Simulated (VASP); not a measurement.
# TiOs (Pm-3m) in VASP: notebook

The runs below take TiOs through relaxation of cell and atoms, single point, with PBEsol.

Everything below comes from runs of VASP 6.6.1. Logs are shortened: lines on timing, memory, paths and dates and some standing lists are left out, and cuts for length are marked.

## Step 1: The cell of the first run

It takes space group Pm-3m (No. 221, cubic). The conventional cell has a = 3.062 Å, b = 3.062 Å, c = 3.062 Å, α = 90.00°, β = 90.00°, γ = 90.00°. Ti (site symmetry m-3m) has 8 Os at 2.65 Å and 6 Ti at 3.06 Å within 3.5 Å. Os (site symmetry m-3m) has 8 Ti at 2.65 Å and 6 Os at 3.06 Å within 3.5 Å.

## Step 2: Relaxation of cell and atoms, PBEsol

INCAR

```
PREC = Accurate
ENCUT = 600
EDIFF = 1E-6
ISMEAR = -1
SIGMA = 0.15
LREAL = False
LASPH = True
NELM = 100
ALGO = Normal
ISIF = 3
LWAVE = False
LCHARG = False
GGA = PS
IBRION = 2
NSW = 80
EDIFFG = -0.001
```

KPOINTS

```
Automatic mesh
0
Gamma
  14 14 14
```

POSCAR

```
TiOs
1.0
    3.0620687104      0.0000000000      0.0000000000
    0.0000000000      3.0620687104      0.0000000000
    0.0000000000      0.0000000000      3.0620687104
Ti Os
1 1
Direct
    0.5000000000      0.5000000000      0.5000000000
    0.0000000000      0.0000000000      0.0000000000
```

Potentials or basis: VASP PAW PBE potentials, release 64 (Ti_sv, Os).

Started as:

```bash
$ cat potpaw_PBE.64/Ti_sv/POTCAR potpaw_PBE.64/Os/POTCAR > POTCAR
$ mpirun -np 1 vasp_std > vasp.out
```

OUTCAR:

```text
PREC = Accurate
   ENCUT = 600
   EDIFF = 1E-6
   ISMEAR = -1
   LREAL = False
   LASPH = True
   NELM = 100
   ISIF = 3
   GGA = PS
   IBRION = 2
   NSW = 80
   EDIFFG = -0.001

 ion  position               nearest neighbor table
   1  0.500  0.500  0.500-   2 2.65   2 2.65   2 2.65   2 2.65   2 2.65   2 2.65   2 2.65   2 2.65

   2  0.000  0.000  0.000-   1 2.65   1 2.65   1 2.65   1 2.65   1 2.65   1 2.65   1 2.65   1 2.65

  LATTYP: Found a simple cubic cell.
 ALAT       =     3.0620687104

  Lattice vectors:

 A1 = (   3.0620687104,   0.0000000000,   0.0000000000)
 A2 = (   0.0000000000,   3.0620687104,   0.0000000000)
 A3 = (   0.0000000000,   0.0000000000,   3.0620687104)

Analysis of symmetry for initial positions (statically):
=====================================================================
 Subroutine PRICEL returns:
 Original cell was already a primitive cell.

 Routine SETGRP: Setting up the symmetry group for a
 simple cubic supercell.

 Subroutine GETGRP returns: Found 48 space group operations
 (whereof 48 operations were pure point group operations)
 out of a pool of 48 trial point group operations.

The static configuration has the point symmetry O_h .

Analysis of symmetry for dynamics (positions and initial velocities):
=====================================================================
 Subroutine PRICEL returns:
 Original cell was already a primitive cell.

 Routine SETGRP: Setting up the symmetry group for a
 simple cubic supercell.

 Subroutine GETGRP returns: Found 48 space group operations
 (whereof 48 operations were pure point group operations)
 out of a pool of 48 trial point group operations.

The dynamic configuration has the point symmetry O_h .

 Subroutine INISYM returns: Found 48 space group operations
 (whereof 48 operations are pure point group operations),
 and found     1 'primitive' translations

----------------------------------------------------------------------------------------

                                     Primitive cell

  volume of cell :      28.7108

  direct lattice vectors                    reciprocal lattice vectors
     3.062068710  0.000000000  0.000000000     0.326576604  0.000000000  0.000000000
     0.000000000  3.062068710  0.000000000     0.000000000  0.326576604  0.000000000
     0.000000000  0.000000000  3.062068710     0.000000000  0.000000000  0.326576604

  length of vectors
     3.062068710  3.062068710  3.062068710     0.326576604  0.326576604  0.326576604

  position of ions in fractional coordinates (direct lattice)
     0.500000000  0.500000000  0.500000000
     0.000000000  0.000000000  0.000000000

  ion indices of the primitive-cell ions
   primitive index   ion index
                 1           1
                 2           2

----------------------------------------------------------------------------------------

 KPOINTS: Automatic mesh

Automatic generation of k-mesh.
 Grid dimensions read from file:
 generate k-points for:   14   14   14

 Generating k-lattice:

  Cartesian coordinates                     Fractional coordinates (reciprocal lattice)
     0.023326900  0.000000000  0.000000000     0.071428571  0.000000000  0.000000000
     0.000000000  0.023326900  0.000000000     0.000000000  0.071428571  0.000000000
     0.000000000  0.000000000  0.023326900     0.000000000  0.000000000  0.071428571

  Length of vectors
     0.023326900  0.023326900  0.023326900

  Shift w.r.t. Gamma in fractional coordinates (k-lattice)
     0.000000000  0.000000000  0.000000000

 Subroutine IBZKPT returns following result:
 ===========================================

 Found    120 irreducible k-points:

 Following reciprocal coordinates:
            Coordinates               Weight
  0.000000  0.000000  0.000000      1.000000
  0.071429  0.000000  0.000000      6.000000
  0.142857  0.000000  0.000000      6.000000
  0.214286  0.000000  0.000000      6.000000
  0.285714  0.000000  0.000000      6.000000
  0.357143  0.000000  0.000000      6.000000
[... 16 lines left out ...]
  0.285714  0.214286  0.000000     24.000000
  0.357143  0.214286  0.000000     24.000000
 [... further k-points ...]
   k-points           NKPTS =    120   k-points in BZ     NKDIM =    120   number of bands    NBANDS=     14
   number of dos      NEDOS =    301   number of ions     NIONS =      2
   total plane-waves  NPLWV =  13824
   dimension x,y,z NGX =    24 NGY =   24 NGZ =   24
   dimension x,y,z NGXF=    48 NGYF=   48 NGZF=   48
   ions per type =               1   1
   NGX,Y,Z   is equivalent  to a cutoff of  13.03, 13.03, 13.03 a.u.
   NGXF,Y,Z  is equivalent  to a cutoff of  26.06, 26.06, 26.06 a.u.
 SYSTEM =  unknown system
   PREC   = accura    normal or accurate (medium, high low for compatibility)
   ISTART =      0    job   : 0-new  1-cont  2-samecut
   ICHARG =      2    charge: 1-file 2-atom 10-const
   ISPIN  =      1    spin polarized calculation?
   LNONCOLLINEAR =      F non collinear calculations
   LSORBIT =      F    spin-orbit coupling
   LASPH  =      T    aspherical Exc in radial PAW
   ENCUT  =  600.0 eV  44.10 Ry    6.64 a.u.   6.12  6.12  6.12*2*pi/ulx,y,z
   NELM   =    100;   NELMIN=  2; NELMDL= -5     # of ELM steps
   EDIFF  = 0.1E-05   stopping-criterion for ELM
   LREAL  =      F    real-space projection
   EDIFFG = -.1E-02   stopping-criterion for IOM
   NSW    =     80    number of steps for IOM
   IBRION =      2    ionic relax: 0-MD 1-quasi-New 2-CG
   NFREE  =      1    steps in history (QN), initial steepest desc. (CG)
   ISIF   =      3    stress and relaxation
   ISYM   =      2    0-nonsym 1-usesym 2-fastsym
   POTIM  = 0.5000    time-step for ionic-motion
   TEBEG  =    0.0;   TEEND  =   0.0 temperature during run
   PSTRESS=    0.0 pullay stress
   NELECT =      20.0000    total number of electrons
   NUPDOWN=      -1.0000    fix difference up-down
   EMIN   =  10.00;   EMAX   =-10.00  energy-range for DOS
   EFERMI =   0.00;   METHOD = LEGACY
   ISMEAR =    -1;   SIGMA  =   0.15  broadening in eV -4-tet -1-fermi 0-gaus
   EFERMI_NEDOS =   21; number of points for ismear=-14 and -15
   IALGO  =     38    algorithm
   IMIX   =      4    mixing-type and parameters
     AMIX     =   0.40;   BMIX     =  1.00
     AMIX_MAG =   1.60;   BMIX_MAG =  1.00
  volume/ion in A,a.u.               =      14.36        96.87
  Fermi-wavevector in a.u.,A,eV,Ry     =   1.451231  2.742429 28.654844  2.106072
  Thomas-Fermi vector in A             =   2.568752
   LORBIT       =      0    0 simple, 1 ext, 2 COOP (PROOUT), +10 PAW based schemes
   GGA     = PS    functional components
   LHFCALC =     F    Hartree Fock is set to
   AEXX    =    0.0000 exact exchange contribution
   IVDW    =     0    specifies the selected vdW correction
   LEPSILON=     F    determine dielectric tensor
   LRPA    =     F    only Hartree local field effects (RPA)
 conjugate gradient relaxation of ions
 non-spin polarized calculation
  energy-cutoff  :      600.00
  volume of cell :       28.71
 maximum number of plane-waves:       976
   NGX = 13   NGY = 13   NGZ = 13

--------------------------------------- Ionic step        1  -------------------------------------------

 number of electron      20.0000007 magnetization

 Free energy of the ion-electron system (eV)
  ---------------------------------------------------
  ext. energy  EPLUGINS =         0.00000000
  ---------------------------------------------------
  free energy    TOTEN  =       -22.04019678 eV

  energy without entropy =      -22.00492125  energy(sigma->0) =      -22.02255901

------------------------ aborting loop because EDIFF is reached ----------------------------------------

  FORCE on cell =-STRESS in cart. coord.  units (eV):
  Direction    XX          YY          ZZ          XY          YZ          ZX
  --------------------------------------------------------------------------------------
  -------------------------------------------------------------------------------------
  Total       -0.0025309     -0.0025309     -0.0025309      0.0000000      0.0000000     -0.0000000
  in kB       -0.1412341     -0.1412341     -0.1412341      0.0000000      0.0000000     -0.0000000
  external PRESSURE =      -0.1412341 kB  Pullay stress =       0.0000000 kB
[... 89 lines left out ...]
  FREE ENERGIE OF THE ION-ELECTRON SYSTEM (eV)
  ---------------------------------------------------
  free  energy   TOTEN  =       -22.0401911310 eV

  energy  without entropy=      -22.0049082294  energy(sigma->0) =      -22.02254968

[... ionic steps 4 to 9 ...]

--------------------------------------- Ionic step       10  -------------------------------------------

 number of electron      20.0000007 magnetization

------------------------ aborting loop because EDIFF is reached ----------------------------------------

  FORCE on cell =-STRESS in cart. coord.  units (eV):
  Direction    XX          YY          ZZ          XY          YZ          ZX
  --------------------------------------------------------------------------------------
  -------------------------------------------------------------------------------------
  Total       -0.0027889     -0.0027889     -0.0027889      0.0000000     -0.0000000     -0.0000000
  in kB       -0.1556602     -0.1556602     -0.1556602      0.0000000     -0.0000000     -0.0000000
  external PRESSURE =      -0.1556602 kB  Pullay stress =       0.0000000 kB
[... 57 lines left out ...]
  energy  without entropy=      -22.0049103060  energy(sigma->0) =      -22.02255417

--------------------------------------- Ionic step       12  -------------------------------------------

 number of electron      20.0000007 magnetization

 Free energy of the ion-electron system (eV)
  ---------------------------------------------------
  ext. energy  EPLUGINS =         0.00000000
  ---------------------------------------------------
  free energy    TOTEN  =       -22.04019806 eV

  energy without entropy =      -22.00491134  energy(sigma->0) =      -22.02255470

 E-fermi :   9.5012     XC(G=0): -13.3220

 val. band max:        9.4937956334   @ k =   0.5000   0.3571   0.0000
 cond. band min:       9.5073362013   @ k =   0.4286   0.4286   0.0000
 fundamental gap:      0.0135405678
 Fermi energy:         9.5012131774

 k-point     1 :       0.0000    0.0000    0.0000
  band No.  band energies     occupation
      1     -47.2325      2.00000
      2     -23.4734      2.00000
      3     -23.4734      2.00000
      4     -23.4734      2.00000
      5       0.8539      2.00000
      6       4.0755      2.00000
      7       4.0755      2.00000
      8       8.1367      1.99978
      9       8.1367      1.99978
     10       8.1367      1.99978
     11      11.3782      0.00001
     12      11.3782      0.00001
     13      13.2712      0.00000
     14      13.2713      0.00000
[... 375 lines left out ...]
 k-point    24 :       0.3571    0.2143    0.0000
  band No.  band energies     occupation
      1     -47.2010      2.00000
      2     -23.6711      2.00000
      3     -23.5544      2.00000
      4     -23.4596      2.00000
      5       3.5861      2.00000
      6       5.1708      2.00000
      7       6.2598      2.00000
      8       7.0525      2.00000
      9       7.5697      1.99999
     10       7.9463      1.99994
     11      10.1582      0.02475
     12      10.6179      0.00117
     13      11.4737      0.00000
     14      11.8116      0.00000

 [... further k-points ...]
[... 5 lines left out ...]
  --------------------------------------------------------------------------------------
  -------------------------------------------------------------------------------------
  Total       -0.0018330     -0.0018330     -0.0018330      0.0000000      0.0000000      0.0000000
  in kB       -0.1023101     -0.1023101     -0.1023101      0.0000000      0.0000000      0.0000000
  external PRESSURE =      -0.1023101 kB  Pullay stress =       0.0000000 kB
[... 17 lines left out ...]
  FREE ENERGIE OF THE ION-ELECTRON SYSTEM (eV)
  ---------------------------------------------------
  free  energy   TOTEN  =       -22.0401980589 eV

  energy  without entropy=      -22.0049113386  energy(sigma->0) =      -22.02255470

 reached required accuracy - stopping structural energy minimisation
```

It took 96 s on 1 thread of Intel Xeon Platinum 8375C at 2.90GHz (Ice Lake), shared host; peak memory 0.2 GiB.

Results:

```
Free energy                           : -22.0402 eV
Relaxed volume                        : 14.35 Å³/atom
Relaxed cell                          : a = 3.062 Å, b = 3.062 Å, c = 3.062 Å, α = 90.00°, β = 90.00°, γ = 90.00°
Space group after relaxing (to 0.1 Å) : Pm-3m (No. 221)
Energy gained by relaxing             : 0.0 meV/atom
Ionic steps                           : 12
Pressure after relaxing               : 0.0 GPa
Band gap on the k mesh                : zero (bands 10 and 11 overlap by 1.50 eV)
```

Final structure:
```
Ti Os
1.0
     3.06188    0.00000    0.00000
     0.00000    3.06188    0.00000
     0.00000    0.00000    3.06188
Ti Os
1 1
Cartesian
  1.5309 1.5309 1.5309
  0.0000 0.0000 0.0000
```

Caveat: the PAW data sets were made with another functional, which shifts forces and pressure a little; spin-orbit coupling is left out, which moves the levels of the heavy elements.

## Step 3: Single point, PBEsol

This run uses another cell than the first one, of 14.61 Å³/atom.

INCAR

```
PREC = Accurate
ENCUT = 520
EDIFF = 1E-6
ISMEAR = 0
SIGMA = 0.1
LREAL = F
LASPH = T
NELM = 100
ALGO = Normal
ISIF = 2
LWAVE = F
LCHARG = F
GGA = PS
NBANDS = 17
```

KPOINTS

```
Automatic mesh
0
Gamma
  6 6 6
```

POSCAR

```
TiOs
1.0
    3.0800000000      0.0000000000      0.0000000000
    0.0000000000      3.0800000000      0.0000000000
    0.0000000000      0.0000000000      3.0800000000
Ti Os
1 1
Direct
    0.5000000000      0.5000000000      0.5000000000
    0.0000000000      0.0000000000      0.0000000000
```

Potentials or basis: VASP PAW PBE potentials, release 64 (Ti_sv, Os).

Started as:

```bash
$ cat potpaw_PBE.64/Ti_sv/POTCAR potpaw_PBE.64/Os/POTCAR > POTCAR
$ mpirun -np 1 vasp_std > vasp.out
```

It took 7.5 s on 1 thread of Intel Xeon Platinum 8375C at 2.90GHz (Ice Lake), shared host; peak memory 0.14 GiB.

Results (log left out):

| Item | Value |
| --- | --- |
| Free energy | -22.0011 eV |
| Pressure | -4.7 GPa |
| Band gap on the k mesh | zero (bands 10 and 11 overlap by 1.03 eV) |

Levels at points of the mesh, in eV from the Fermi level:
```tsv
k point	band 6	band 7	band 8	band 9	band 10	band 11	band 12	band 13	band 14	band 15
(0.00, 0.00, 0.00)	-5.36	-5.36	-1.40	-1.40	-1.40	1.79	1.79	3.62	3.62	3.62
(0.50, 0.00, 0.00)	-3.75	-3.48	-1.72	-1.72	-0.93	-0.19	0.61	0.61	1.86	1.91
(0.50, 0.50, 0.00)	-5.40	-3.24	-3.24	0.85	0.85	1.03	1.11	2.09	2.88	4.18
(0.50, 0.50, 0.50)	-3.74	-3.74	-1.62	-1.62	-1.62	1.23	1.23	2.96	2.96	6.59
```

Caveat: the PAW data sets were made with another functional, which shifts forces and pressure a little; spin-orbit coupling is left out, which moves the levels of the heavy elements.
